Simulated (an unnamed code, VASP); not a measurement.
# Cross-check of Li3In (Fm-3m) between VASP and the unnamed code, part 2 of 2

One calculation is typed for both programs; each brings its own data sets. How far apart do they land? The cell is taken from a series of runs on this material, whose earlier steps may have relaxed, scaled, displaced or heated it; both programs get it as it stands.

VASP 6.6.1 and the unnamed code.

So far. Step 2 (unnamed code: single point, HSE06): The run ends at a pressure of 0.83 GPa.

## (3) VASP: single point, HSE06

Level of this step: HSE06; plane waves and PAW (Li_sv, In_d) (VASP).

The same cell, functional, mesh and smearing now go to VASP, with its own data sets.

Lines of VASP's logs that name or quote its potential files are left out.

The run reads the wave functions of an earlier VASP run, which isn't shown here.

INCAR

```
SYSTEM = Li3In
PREC = Accurate
ENCUT = 650
EDIFF = 1E-06
NELM = 100
ISMEAR = -1
SIGMA = 0.05
LREAL = .FALSE.
ALGO = Normal
LHFCALC = .TRUE.
AEXX = 0.25
GGA = PE
HFSCREEN = 0.208
LASPH = .TRUE.
NBANDS = 17
PRECFOCK = Fast
LORBIT = 11
LWAVE = .FALSE.
LCHARG = .FALSE.
KPAR = 8
ISIF = 2
```

POSCAR

```
Li3In
1.0
    0.0000000000      3.2890752174      3.2890752174
    3.2890752174      0.0000000000      3.2890752174
    3.2890752174      3.2890752174      0.0000000000
Li In
3 1
Direct
    0.2500000000      0.2500000000      0.2500000000
    0.7500000000      0.7500000000      0.7500000000
    0.5000000000      0.5000000000      0.5000000000
    0.0000000000      0.0000000000      0.0000000000
```

KPOINTS

```
Automatic mesh
0
Gamma
6 6 6
0 0 0
```

Potentials, in the order of the species: Li_sv and In_d (PBE family, release 64).

On the command line:

```bash
> mpirun -np 8 vasp_std
```

Numbers of over 12 decimals in the logs are rounded to 6 here.

Log:

```text
[banner, memory and clock lines left out]
running    8 mpi-ranks, on    1 nodes
 distrk:  each k-point on    1 cores,    8 groups
 distr:  one band on    1 cores,    1 groups

 POSCAR found type information on POSCAR LiIn
 POSCAR found :  2 types and       4 ions
|                                                                             |
|           W    W    AA    RRRRR   N    N  II  N    N   GGGG   !!!           |
|           W    W   A  A   R    R  NN   N  II  NN   N  G    G  !!!           |
|           W    W  A    A  R    R  N N  N  II  N N  N  G       !!!           |
|           W WW W  AAAAAA  RRRRR   N  N N  II  N  N N  G  GGG   !            |
|           WW  WW  A    A  R   R   N   NN  II  N   NN  G    G                |
|           W    W  A    A  R    R  N    N  II  N    N   GGGG   !!!           |
|                                                                             |
|     For optimal performance we recommend to set                             |
|       NCORE = 2 up to number-of-cores-per-socket                            |
|     NCORE specifies how many cores store one orbital (NPAR=cpu/NCORE).      |
|     This setting can greatly improve the performance of VASP for DFT.       |
|     The default, NCORE=1 might be grossly inefficient on modern             |
|     multi-core architectures or massively parallel machines. Do your        |
|     Unfortunately you need to use the default for GW and RPA                |
|     calculations (for HF NCORE is supported but not extensively tested      |
|     yet).                                                                   |
|                                                                             |

 LDA part: xc-table for (Slater+PW92), standard interpolation
 found WAVECAR, reading the header
 POSCAR, INCAR and KPOINTS ok, starting setup
 FFT: planning ... GRIDC
 FFT: planning ... GRID_SOFT
 FFT: planning ... GRID
 reading WAVECAR
 the WAVECAR file was read successfully
 initial charge from wavefunction
 entering main loop
       N       E                     dE             d eps       ncg     rms          rms(c)
DAV:   1    -0.984961950259E+01   -0.98496E+01   -0.43345E-01   672   0.742E+00    0.389E+00
DAV:   2    -0.985310944307E+01   -0.34899E-02   -0.33916E-02   817   0.168E+00    0.283E+00
DAV:   3    -0.985260937148E+01    0.50007E-03   -0.22149E-03   787   0.610E-01    0.198E+00
DAV:   4    -0.985242202579E+01    0.18735E-03   -0.17262E-04   795   0.190E-01    0.123E+00
DAV:   5    -0.985236854511E+01    0.53481E-04   -0.90417E-05   855   0.858E-02    0.746E-01
DAV:   6    -0.985235739008E+01    0.11155E-04   -0.24475E-05   987   0.421E-02    0.451E-01
DAV:   7    -0.985235598596E+01    0.14041E-05   -0.70884E-06   782   0.199E-02    0.273E-01
DAV:   8    -0.985235619082E+01   -0.20487E-06   -0.27953E-06   669   0.128E-02
   1 F= -.98523562E+01 E0= -.98418537E+01  d E =-.210049E-01
```

Parts of OUTCAR (step 3):

```text
ion  position               nearest neighbor table
   1  0.250  0.250  0.250-   4 2.85   4 2.85   4 2.85   4 2.85
   2  0.750  0.750  0.750-   4 2.85   4 2.85   4 2.85   4 2.85
   3  0.500  0.500  0.500-   4 3.29   4 3.29   4 3.29   4 3.29   4 3.29   4 3.29
   4  0.000  0.000  0.000-   2 2.85   2 2.85   2 2.85   1 2.85   2 2.85   1 2.85   1 2.85   1 2.85
                             3 3.29   3 3.29   3 3.29   3 3.29   3 3.29   3 3.29

  LATTYP: Found a face centered cubic cell.
 ALAT       =     6.5781504348

 Subroutine GETGRP returns: Found 48 space group operations
 (whereof 48 operations were pure point group operations)

The static configuration has the point symmetry O_h .

 Found     16 irreducible k-points:

   k-points           NKPTS =     16   k-points in BZ     NKDIM =    216   number of bands    NBANDS=     17

   dimension x,y,z NGX =    40 NGY =   40 NGZ =   40
   dimension x,y,z NGXF=    80 NGYF=   80 NGZF=   80

   ENCUT  =  650.0 eV  47.77 Ry    6.91 a.u.   9.67  9.67  9.67*2*pi/ulx,y,z

   NELECT =      22.0000    total number of electrons

 k-points in reciprocal lattice and weights: Automatic mesh
   0.00000000  0.00000000  0.00000000       0.005
   0.16666667  0.00000000  0.00000000       0.037
   0.33333333  0.00000000  0.00000000       0.037
   0.50000000  0.00000000  0.00000000       0.019
   0.16666667  0.16666667  0.00000000       0.028
   0.33333333  0.16666667  0.00000000       0.111
   0.50000000  0.16666667  0.00000000       0.111
  -0.33333333  0.16666667  0.00000000       0.111
  -0.16666667  0.16666667  0.00000000       0.056
[...]
-0.33333333  0.33333333  0.16666667       0.111
  -0.33333333  0.50000000  0.16666667       0.056

  exchange ACFDT corr.  =         0.00000000  see jH, gK, PRB 81, 115126

 average (electrostatic) potential at core
       1 -55.8929       2 -55.8929       3 -56.2348       4 -91.2489

 E-fermi :   3.4284

 k-point     1 :       0.0000    0.0000    0.0000
  band No.  band energies     occupation
    ...
      5     -12.7309      2.00000
      6     -12.7309      2.00000
      7     -12.6947      2.00000
      8     -12.6947      2.00000
      9      -4.1650      2.00000
     10       5.9742      0.00000
     11       5.9742      0.00000
     12       5.9742      0.00000
     13       7.4146      0.00000
     14       7.4146      0.00000
    ...

 k-point     2 :       0.1667    0.0000    0.0000
  band No.  band energies     occupation
    ...
      5     -12.7273      2.00000
      6     -12.7273      2.00000
      7     -12.6950      2.00000
      8     -12.6950      2.00000
      9      -3.9165      2.00000
     10       3.7201      0.00583
     11       5.4555      0.00000
     12       5.4555      0.00000
     13       8.0911      0.00000
     14       8.0911      0.00000
    ...

 k-point     3 :       0.3333    0.0000    0.0000
  band No.  band energies     occupation
    ...
      6     -12.7222      2.00000
      7     -12.6931      2.00000
      8     -12.6931      2.00000
      9      -3.2322      2.00000
     10       1.3159      2.00000
     11       5.0196      0.00000
     12       5.0196      0.00000
     13       7.0290      0.00000
     14       7.0290      0.00000
     15       8.0649      0.00000
    ...

  Total        0.2498995      0.2498995      0.2498995      0.0000000     -0.0000000      0.0000000
  in kB        5.6263208      5.6263208      5.6263208      0.0000000     -0.0000000      0.0000000
  external PRESSURE =       5.6263208 kB  Pullay stress =       0.0000000 kB

  energy-cutoff  :      650.00
  volume of cell :       71.16
      direct lattice vectors                 reciprocal lattice vectors
     0.000000000  3.289075217  3.289075217    -0.152018415  0.152018415  0.152018415
     3.289075217  0.000000000  3.289075217     0.152018415 -0.152018415  0.152018415
     3.289075217  3.289075217  0.000000000     0.152018415  0.152018415 -0.152018415

 POSITION                                       TOTAL-FORCE (eV/Angst)
 -----------------------------------------------------------------------------------
      1.64454      1.64454      1.64454        -0.000000     -0.000000     -0.000000
      4.93361      4.93361      4.93361         0.000000      0.000000      0.000000
      3.28908      3.28908      3.28908         0.000000     -0.000000      0.000000
      0.00000      0.00000      0.00000         0.000000     -0.000000      0.000000
 -----------------------------------------------------------------------------------
    total drift:                                0.000001      0.000001      0.000002

  FREE ENERGIE OF THE ION-ELECTRON SYSTEM (eV)
  ---------------------------------------------------
  free  energy   TOTEN  =        -9.8523561908 eV

  energy  without entropy=       -9.8313512644  energy(sigma->0) =       -9.84185373

 total charge
# of ion       s       p       d       tot
------------------------------------------
    1        2.031   0.072   0.000   2.103
    2        2.031   0.072   0.000   2.103
    3        2.025   0.057   0.000   2.082
    4        0.972   0.704   9.820  11.496
--------------------------------------------------
tot          7.059   0.905   9.820  17.784

[... 3 further parts left out ...]
```

The k-mesh is coarse for a metal.

The run ends at a pressure of 0.56 GPa.

## (4) Side by side

Known differences besides the potentials themselves: exact exchange at q = 0 is treated differently, which shows on coarse meshes; VASP keeps PBE cores, the unnamed code makes them for the functional; the cutoff is 420 eV in the unnamed code and 650 eV in VASP; VASP takes a coarser grid for exact exchange (PRECFOCK = Fast). Total energies have different zeros and are not compared.

Both answers:

```
      quantity  unnamed  VASP  difference
pressure (GPa)    0.83  0.56       +0.26
```

## (5) Summary of results

| Property | Result |
| --- | --- |
| difference in pressure (single point, HSE06) | 0.26 GPa |

**Reading.** The difference in pressure is 0.26 GPa (single point, HSE06), within the 1 GPa picked in this series as the mark of a large difference. Such differences can come from data sets, numerical settings and the points named under the comparisons, not from the functional's error against experiment.

[Lines on the potential files, build, host, timing and source positions are cut from VASP's logs without a mark.]

[Logs are printed without paths, hosts, clocks, repeated set-up lines and the standing remarks that a program may print on its own settings, such as how far it seeks lower states.]

[Hosts, paths, dates, database ids (printed as entryN), source tags and the programs' standing remarks are cut or masked in the printed files.]

[VASP runs that did not converge can be left out without a line of their own.]
